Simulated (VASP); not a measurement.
# Sc3SnB (Pm-3m) in VASP: notebook

Runs on Sc3SnB. Level: r2SCAN. Tasks: single point.

All numbers are computed with VASP 6.6.1; they aren't measurements. Logs are shortened: lines on timing, memory, paths and dates and some standing lists are left out, and cuts for length are marked.

## Step 1: The cell of the first run

The structure is cubic, space group Pm-3m (No. 221). Conventional cell: a = 4.680 Å, b = 4.680 Å, c = 4.680 Å, α = 90.00°, β = 90.00°, γ = 90.00°. Sc (site symmetry 4/mmm) has 2 B at 2.34 Å within 3.1 Å. Within 4.4 Å of Sn (site symmetry m-3m) lie 12 Sc at 3.31 Å and 8 B at 4.05 Å. B (site symmetry m-3m) has 6 Sc at 2.34 Å within 3.1 Å.

## Step 2: Single point, r2SCAN

Input file POSCAR:

```
Sc3SnB
1.0
    4.6799978400      0.0000000000      0.0000000000
    0.0000000000      4.6799978400      0.0000000000
    0.0000000000      0.0000000000      4.6799978400
Sc Sn B
3 1 1
Direct
    0.0000000000      0.5000000000      0.5000000000
    0.5000000000      0.0000000000      0.5000000000
    0.5000000000      0.5000000000      0.0000000000
    0.0000000000      0.0000000000      0.0000000000
    0.5000000000      0.5000000000      0.5000000000
```

Input file INCAR.step1:

```
PREC = Accurate
ENCUT = 520
ISMEAR = -1
SIGMA = 0.1
LREAL = F
LASPH = T
NELM = 80
NBANDS = 33
GGA = PE
ALGO = Normal
EDIFF = 1E-4
LWAVE = T
LCHARG = F
```

Input file INCAR.step2:

```
PREC = Accurate
ENCUT = 520
EDIFF = 1E-6
ISMEAR = -1
SIGMA = 0.1
LREAL = F
LASPH = T
NELM = 80
ALGO = Normal
ISIF = 2
LWAVE = F
LCHARG = T
METAGGA = R2SCAN
LMIXTAU = T
LELF = T
LVHAR = T
NBANDS = 33
ISTART = 1
```

Input file KPOINTS:

```
Automatic mesh
0
Gamma
  7 7 7
```

Potentials or basis: VASP PAW PBE potentials, release 64 (Sc_sv, Sn_d, B).

Started as:

```console
> cat potpaw_PBE.64/Sc_sv/POTCAR potpaw_PBE.64/Sn_d/POTCAR potpaw_PBE.64/B/POTCAR > POTCAR
> cp INCAR.step1 INCAR
> mpirun -np 1 vasp_std > vasp.out
> cp INCAR.step2 INCAR
> mpirun -np 1 vasp_std > vasp.out
```

OUTCAR:

```text
PREC = Accurate
   ENCUT = 520
   EDIFF = 1E-6
   ISMEAR = -1
   LREAL = F
   LASPH = T
   NELM = 80
   ISIF = 2
   METAGGA = R2SCAN
   ISTART = 1

 ion  position               nearest neighbor table
   1  0.000  0.500  0.500-   5 2.34   5 2.34   4 3.31   2 3.31   3 3.31   4 3.31   2 3.31   4 3.31
                             4 3.31   2 3.31   3 3.31   3 3.31   3 3.31   2 3.31
   2  0.500  0.000  0.500-   5 2.34   5 2.34   4 3.31   1 3.31   3 3.31   4 3.31   1 3.31   3 3.31
                             3 3.31   3 3.31   1 3.31   4 3.31   4 3.31   1 3.31
   3  0.500  0.500  0.000-   5 2.34   5 2.34   4 3.31   1 3.31   1 3.31   2 3.31   2 3.31   2 3.31
                             4 3.31   2 3.31   1 3.31   4 3.31   1 3.31   4 3.31
   4  0.000  0.000  0.000-   1 3.31   2 3.31   3 3.31   1 3.31   2 3.31   1 3.31   3 3.31   1 3.31
                             2 3.31   3 3.31   2 3.31   3 3.31
   5  0.500  0.500  0.500-   1 2.34   2 2.34   3 2.34   3 2.34   2 2.34   1 2.34

  LATTYP: Found a simple cubic cell.
 ALAT       =     4.6799978400

  Lattice vectors:

 A1 = (   4.6799978400,   0.0000000000,   0.0000000000)
 A2 = (   0.0000000000,   4.6799978400,   0.0000000000)
 A3 = (   0.0000000000,   0.0000000000,   4.6799978400)

Analysis of symmetry for initial positions (statically):
=====================================================================
 Subroutine PRICEL returns:
 Original cell was already a primitive cell.

 Routine SETGRP: Setting up the symmetry group for a
 simple cubic supercell.

 Subroutine GETGRP returns: Found 48 space group operations
 (whereof 48 operations were pure point group operations)
 out of a pool of 48 trial point group operations.

The static configuration has the point symmetry O_h .

Analysis of symmetry for dynamics (positions and initial velocities):
=====================================================================
 Subroutine PRICEL returns:
 Original cell was already a primitive cell.

 Routine SETGRP: Setting up the symmetry group for a
 simple cubic supercell.

 Subroutine GETGRP returns: Found 48 space group operations
 (whereof 48 operations were pure point group operations)
 out of a pool of 48 trial point group operations.

The dynamic configuration has the point symmetry O_h .

 Subroutine INISYM returns: Found 48 space group operations
 (whereof 48 operations are pure point group operations),
 and found     1 'primitive' translations

----------------------------------------------------------------------------------------

                                     Primitive cell

  volume of cell :     102.5031

  direct lattice vectors                    reciprocal lattice vectors
     4.679997840  0.000000000  0.000000000     0.213675312  0.000000000  0.000000000
     0.000000000  4.679997840  0.000000000     0.000000000  0.213675312  0.000000000
     0.000000000  0.000000000  4.679997840     0.000000000  0.000000000  0.213675312

  length of vectors
     4.679997840  4.679997840  4.679997840     0.213675312  0.213675312  0.213675312

  position of ions in fractional coordinates (direct lattice)
     0.000000000  0.500000000  0.500000000
     0.500000000  0.000000000  0.500000000
     0.500000000  0.500000000  0.000000000
     0.000000000  0.000000000  0.000000000
     0.500000000  0.500000000  0.500000000

  ion indices of the primitive-cell ions
   primitive index   ion index
                 1           1
                 2           2
                 3           3
                 4           4
                 5           5

----------------------------------------------------------------------------------------

 KPOINTS: Automatic mesh

Automatic generation of k-mesh.
 Grid dimensions read from file:
 generate k-points for:    7    7    7

 Generating k-lattice:

  Cartesian coordinates                     Fractional coordinates (reciprocal lattice)
     0.030525045  0.000000000  0.000000000     0.142857143  0.000000000  0.000000000
     0.000000000  0.030525045  0.000000000     0.000000000  0.142857143  0.000000000
     0.000000000  0.000000000  0.030525045     0.000000000  0.000000000  0.142857143

  Length of vectors
     0.030525045  0.030525045  0.030525045

  Shift w.r.t. Gamma in fractional coordinates (k-lattice)
     0.000000000  0.000000000  0.000000000

 Subroutine IBZKPT returns following result:
 ===========================================

 Found     20 irreducible k-points:

 Following reciprocal coordinates:
            Coordinates               Weight
  0.000000  0.000000  0.000000      1.000000
  0.142857  0.000000  0.000000      6.000000
  0.285714  0.000000  0.000000      6.000000
  0.428571  0.000000  0.000000      6.000000
  0.142857  0.142857  0.000000     12.000000
  0.285714  0.142857  0.000000     24.000000
[... 12 lines left out ...]
  0.428571  0.428571  0.285714     24.000000
  0.428571  0.428571  0.428571      8.000000
   k-points           NKPTS =     20   k-points in BZ     NKDIM =     20   number of bands    NBANDS=     33
   number of dos      NEDOS =    301   number of ions     NIONS =      5
   total plane-waves  NPLWV =  46656
   dimension x,y,z NGX =    36 NGY =   36 NGZ =   36
   dimension x,y,z NGXF=    72 NGYF=   72 NGZF=   72
   ions per type =               3   1   1
   NGX,Y,Z   is equivalent  to a cutoff of  12.79, 12.79, 12.79 a.u.
   NGXF,Y,Z  is equivalent  to a cutoff of  25.58, 25.58, 25.58 a.u.
 SYSTEM =  unknown system
   PREC   = accura    normal or accurate (medium, high low for compatibility)
   ISTART =      1    job   : 0-new  1-cont  2-samecut
   ICHARG =      0    charge: 1-file 2-atom 10-const
   ISPIN  =      1    spin polarized calculation?
   LNONCOLLINEAR =      F non collinear calculations
   LSORBIT =      F    spin-orbit coupling
   LASPH  =      T    aspherical Exc in radial PAW
   ENCUT  =  520.0 eV  38.22 Ry    6.18 a.u.   8.70  8.70  8.70*2*pi/ulx,y,z
   NELM   =     80;   NELMIN=  2; NELMDL=  0     # of ELM steps
   EDIFF  = 0.1E-05   stopping-criterion for ELM
   LREAL  =      F    real-space projection
   EDIFFG = 0.1E-04   stopping-criterion for IOM
   NSW    =      0    number of steps for IOM
   IBRION =     -1    ionic relax: 0-MD 1-quasi-New 2-CG
   NFREE  =      0    steps in history (QN), initial steepest desc. (CG)
   ISIF   =      2    stress and relaxation
   ISYM   =      2    0-nonsym 1-usesym 2-fastsym
   POTIM  = 0.5000    time-step for ionic-motion
   TEBEG  =    0.0;   TEEND  =   0.0 temperature during run
   PSTRESS=    0.0 pullay stress
   NELECT =      50.0000    total number of electrons
   NUPDOWN=      -1.0000    fix difference up-down
   EMIN   =  10.00;   EMAX   =-10.00  energy-range for DOS
   EFERMI =   0.00;   METHOD = LEGACY
   ISMEAR =    -1;   SIGMA  =   0.10  broadening in eV -4-tet -1-fermi 0-gaus
   EFERMI_NEDOS =   21; number of points for ismear=-14 and -15
   IALGO  =     38    algorithm
   IMIX   =      4    mixing-type and parameters
     AMIX     =   0.40;   BMIX     =  1.00
     AMIX_MAG =   1.60;   BMIX_MAG =  1.00
  volume/ion in A,a.u.               =      20.50       138.34
  Fermi-wavevector in a.u.,A,eV,Ry     =   1.288702  2.435294 22.595915  1.660753
  Thomas-Fermi vector in A             =   2.420640
   LORBIT       =      0    0 simple, 1 ext, 2 COOP (PROOUT), +10 PAW based schemes
   METAGGA = R2SCAN    functional components
   LHFCALC =     F    Hartree Fock is set to
   AEXX    =    0.0000 exact exchange contribution
   IVDW    =     0    specifies the selected vdW correction
   LEPSILON=     F    determine dielectric tensor
   LRPA    =     F    only Hartree local field effects (RPA)
 non-spin polarized calculation
  energy-cutoff  :      520.00
  volume of cell :      102.50
 maximum number of plane-waves:      2777
 NGX is ok and might be reduce to    36
   NGX = 17   NGY = 17   NGZ = 17

 number of electron      49.9999964 magnetization

 Free energy of the ion-electron system (eV)
  ---------------------------------------------------
  ext. energy  EPLUGINS =         0.00000000
  ---------------------------------------------------
  free energy    TOTEN  =       -69.67323985 eV

  energy without entropy =      -69.63360510  energy(sigma->0) =      -69.65342247

 E-fermi :   5.1692     XC(G=0): -11.0603

 val. band max:        5.0509397691   @ k =   0.1429   0.0000   0.0000
 cond. band min:       5.1832097206   @ k =   0.1429   0.0000   0.0000
 fundamental gap:      0.1322699514
 Fermi energy:         5.1691879109

 k-point     1 :       0.0000    0.0000    0.0000
  band No.  band energies     occupation
      1     -46.2851      2.00000
      2     -46.2309      2.00000
      3     -46.2309      2.00000
      4     -24.0854      2.00000
      5     -24.0854      2.00000
      6     -24.0854      2.00000
[... 25 lines left out ...]
     32       7.7074      0.00000
     33       7.7075      0.00000

 k-point     2 :       0.1429    0.0000    0.0000
  band No.  band energies     occupation
      1     -46.2828      2.00000
      2     -46.2333      2.00000
      3     -46.2309      2.00000
      4     -24.0796      2.00000
      5     -24.0796      2.00000
      6     -24.0786      2.00000
[... 25 lines left out ...]
     32       8.1011      0.00000
     33       8.1012      0.00000

 k-point     3 :       0.2857    0.0000    0.0000
  band No.  band energies     occupation
      1     -46.2763      2.00000
      2     -46.2397      2.00000
      3     -46.2309      2.00000
      4     -24.0644      2.00000
      5     -24.0644      2.00000
      6     -24.0621      2.00000
[... 25 lines left out ...]
     32       8.4046      0.00000
     33       8.4270      0.00000

 k-point     4 :       0.4286    0.0000    0.0000
  band No.  band energies     occupation
      1     -46.2686      2.00000
      2     -46.2474      2.00000
      3     -46.2308      2.00000
      4     -24.0475      2.00000
      5     -24.0475      2.00000
      6     -24.0472      2.00000
[... 25 lines left out ...]
     32       8.0181      0.00000
     33       8.0684      0.00000

 k-point     5 :       0.1429    0.1429    0.0000
  band No.  band energies     occupation
      1     -46.2805      2.00000
      2     -46.2343      2.00000
      3     -46.2321      2.00000
      4     -24.0851      2.00000
      5     -24.0739      2.00000
      6     -24.0637      2.00000
[... 460 lines left out ...]
 k-point    18 :       0.4286    0.2857    0.2857
  band No.  band energies     occupation
      1     -46.2574      2.00000
      2     -46.2474      2.00000
      3     -46.2418      2.00000
      4     -24.1048      2.00000
      5     -24.0933      2.00000
      6     -24.0862      2.00000
[... 25 lines left out ...]
     32       7.9888      0.00000
     33       8.1026      0.00000

 k-point    19 :       0.4286    0.4286    0.2857
  band No.  band energies     occupation
      1     -46.2528      2.00000
      2     -46.2479      2.00000
      3     -46.2457      2.00000
      4     -24.1179      2.00000
      5     -24.0990      2.00000
      6     -24.0969      2.00000
[... 25 lines left out ...]
     32       7.9776      0.00000
     33       8.1090      0.00000

 k-point    20 :       0.4286    0.4286    0.4286
  band No.  band energies     occupation
      1     -46.2506      2.00000
      2     -46.2479      2.00000
      3     -46.2479      2.00000
      4     -24.1183      2.00000
      5     -24.1162      2.00000
      6     -24.1162      2.00000
[... 25 lines left out ...]
     32       8.0591      0.00000
     33       8.1579      0.00000

------------------------ aborting loop because EDIFF is reached ----------------------------------------

  FORCE on cell =-STRESS in cart. coord.  units (eV):
  Direction    XX          YY          ZZ          XY          YZ          ZX
  --------------------------------------------------------------------------------------
  -------------------------------------------------------------------------------------
  Total       -0.9349824     -0.9349824     -0.9349824     -0.0000000     -0.0000000      0.0000000
  in kB      -14.6142680    -14.6142680    -14.6142680     -0.0000000     -0.0000000      0.0000000
  external PRESSURE =     -14.6142680 kB  Pullay stress =       0.0000000 kB

 VOLUME and BASIS-vectors are now :
 -----------------------------------------------------------------------------
  energy-cutoff  :      520.00
  volume of cell :      102.50
      direct lattice vectors                 reciprocal lattice vectors
     4.679997840  0.000000000  0.000000000     0.213675312  0.000000000  0.000000000
     0.000000000  4.679997840  0.000000000     0.000000000  0.213675312  0.000000000
     0.000000000  0.000000000  4.679997840     0.000000000  0.000000000  0.213675312

 POSITION                                       TOTAL-FORCE (eV/Angst)
 -----------------------------------------------------------------------------------
      0.00000      2.34000      2.34000         0.000000      0.000000      0.000000
      2.34000      0.00000      2.34000         0.000000      0.000000      0.000000
      2.34000      2.34000      0.00000         0.000000      0.000000      0.000000
      0.00000      0.00000      0.00000         0.000000      0.000000      0.000000
      2.34000      2.34000      2.34000         0.000000      0.000000      0.000000
 -----------------------------------------------------------------------------------
    total drift:                                0.000000      0.000000      0.000000

  FREE ENERGIE OF THE ION-ELECTRON SYSTEM (eV)
  ---------------------------------------------------
  free  energy   TOTEN  =       -69.6732398486 eV

  energy  without entropy=      -69.6336050961  energy(sigma->0) =      -69.65342247
```

It took 3.2 min on 1 thread of Intel Xeon 6975P-C, shared host; peak memory 0.26 GiB.

What came out:

```
Free energy            : -69.6732 eV
Pressure               : -1.5 GPa
Band gap on the k mesh : zero (band 25 reaches 5.23 eV, above the bottom of band 26 at 5.18 eV)
```

Caveat: the PAW data sets were made with another functional, which shifts forces and pressure a little; spin-orbit coupling is left out, which moves the levels of the heavy elements.

## Step 3: Single point, r2SCAN

This run uses another cell than the first one, of 20.90 Å³/atom, 1.020 times its volume.

Edit POSCAR of step 2 so:

```diff
@@ -2,5 +2,5 @@
 1.0
-    4.6799978400      0.0000000000      0.0000000000
-    0.0000000000      4.6799978400      0.0000000000
-    0.0000000000      0.0000000000      4.6799978400
+    4.7103882900      0.0000000000      0.0000000000
+    0.0000000000      4.7103882900      0.0000000000
+    0.0000000000      0.0000000000      4.7103882900
 Sc Sn B
```

Input file INCAR.step1:

```
ALGO = Normal
EDIFF = 1E-4
ENCUT = 520
GGA = PE
ISMEAR = -1
LASPH = T
LCHARG = F
LREAL = F
LWAVE = T
NBANDS = 33
NELM = 80
PREC = Accurate
SIGMA = 0.1
```

Input file INCAR.step2:

```
ALGO = Normal
EDIFF = 1E-7
ENCUT = 520
ISIF = 2
ISMEAR = -1
ISTART = 1
LASPH = T
LCHARG = F
LMIXTAU = T
LREAL = F
LWAVE = F
METAGGA = R2SCAN
NBANDS = 33
NELM = 80
PREC = Accurate
SIGMA = 0.1
```

Input file KPOINTS:

```
k-points
0
Gamma
  7 7 7
```

Potentials or basis: VASP PAW PBE potentials, release 64 (Sc_sv, Sn_d, B).

Started as:

```console
> cat potpaw_PBE.64/Sc_sv/POTCAR potpaw_PBE.64/Sn_d/POTCAR potpaw_PBE.64/B/POTCAR > POTCAR
> cp INCAR.step1 INCAR
> mpirun -np 1 vasp_std > vasp.out
> cp INCAR.step2 INCAR
> mpirun -np 1 vasp_std > vasp.out
```

Wall time 2.8 min (1 thread of Intel Xeon 6975P-C, shared host); peak memory 0.26 GiB.

Results (log left out):

* Free energy: -69.6462 eV
* Pressure: -3.0 GPa
* Band gap on the k mesh: zero (band 25 reaches 5.10 eV, above the bottom of band 26 at 5.04 eV)

Levels at points of the mesh, in eV from the Fermi level:
```tsv
k point	band 22	band 23	band 24	band 25	band 26	band 27	band 28	band 29
(0.00, 0.00, 0.00)	-1.15	-0.45	-0.45	0.07	0.07	0.07	2.24	2.24
```

Caveat: the PAW data sets were made with another functional, which shifts forces and pressure a little; spin-orbit coupling is left out, which moves the levels of the heavy elements.

## Step 4: Single point, r2SCAN

This run uses another cell than the first one, of 21.30 Å³/atom, 1.039 times its volume.

Edit POSCAR of step 3 so:

```diff
@@ -2,5 +2,5 @@
 1.0
-    4.7103882900      0.0000000000      0.0000000000
-    0.0000000000      4.7103882900      0.0000000000
-    0.0000000000      0.0000000000      4.7103882900
+    4.7403915700      0.0000000000      0.0000000000
+    0.0000000000      4.7403915700      0.0000000000
+    0.0000000000      0.0000000000      4.7403915700
 Sc Sn B
```

Input file INCAR.step1:

```
SYSTEM = Sc3SnB
PREC     = Accurate       ! precision mode
ENCUT    = 520            ! plane-wave cutoff, eV
ISMEAR   = -1             ! smearing method
SIGMA    = 0.1            ! smearing width, eV
LREAL    = .False.        ! projectors in reciprocal space
LASPH    = .True.         ! aspherical terms in the spheres
NELM     = 80             ! most SCF steps
NBANDS   = 33             ! bands
GGA      = PE             ! functional
ALGO     = Normal         ! electronic algorithm
EDIFF    = 1E-4           ! SCF threshold, eV
LWAVE    = .True.         ! write WAVECAR
LCHARG   = .False.        ! write CHGCAR
```

Input file INCAR.step2:

```
SYSTEM = Sc3SnB
PREC     = Accurate       ! precision mode
ENCUT    = 520            ! plane-wave cutoff, eV
EDIFF    = 1E-6           ! SCF threshold, eV
ISMEAR   = -1             ! smearing method
SIGMA    = 0.1            ! smearing width, eV
LREAL    = .False.        ! projectors in reciprocal space
LASPH    = .True.         ! aspherical terms in the spheres
NELM     = 80             ! most SCF steps
ALGO     = Normal         ! electronic algorithm
ISIF     = 2              ! what is computed and relaxed
LWAVE    = .False.        ! write WAVECAR
LCHARG   = .True.         ! write CHGCAR
METAGGA  = R2SCAN         ! meta-GGA
LMIXTAU  = .True.       
LELF     = .True.         ! ELF
LVHAR    = .True.       
NBANDS   = 33             ! bands
ISTART   = 1
```

Input file KPOINTS:

```
Automatic mesh
0
Gamma
  7 7 7
  0 0 0
```

Started as:

```console
> cat potpaw_PBE.64/Sc_sv/POTCAR potpaw_PBE.64/Sn_d/POTCAR potpaw_PBE.64/B/POTCAR > POTCAR
> cp INCAR.step1 INCAR
> mpirun -np 1 vasp_std > vasp.out
> cp INCAR.step2 INCAR
> mpirun -np 1 vasp_std > vasp.out
```

Wall time 3 min (1 thread of Intel Xeon 6975P-C, shared host); peak memory 0.26 GiB.

It converged, with:

- Free energy: -69.6008 eV
- Pressure: -4.4 GPa
- Band gap on the k mesh: zero (band 25 reaches 4.98 eV, above the bottom of band 26 at 4.90 eV)

Levels at points of the mesh, in eV from the Fermi level:
```
           k point  band 22  band 23  band 24  band 25  band 26  band 27  band 28  band 29
(0.00, 0.00, 0.00)    -1.16    -0.44    -0.44     0.08     0.08     0.08     2.19     2.19
```

Caveat: the PAW data sets were made with another functional, which shifts forces and pressure a little; spin-orbit coupling is left out, which moves the levels of the heavy elements.

## Step 5: The runs side by side

```csv
cell,gap on the mesh (eV),pressure (GPa)
"a = 4.680 Å, 5 atoms",none,-1.5
"a = 4.710 Å, 5 atoms",none,-3.0
"a = 4.740 Å, 5 atoms",none,-4.4
```

Alike in all rows: task single point; level r2SCAN; potentials or basis VASP PAW PBE potentials, release 64 (Sc_sv, Sn_d, B); no spin polarisation; k mesh 7 × 7 × 7; cutoff (eV) 520; smearing fermi-dirac 0.1 eV.

Caveats: the PAW data sets were made with another functional, which shifts forces and pressure a little; spin-orbit coupling is left out, which moves the levels of the heavy elements.

Total energies depend on the potentials used, so only differences within one code and one set of settings carry meaning.
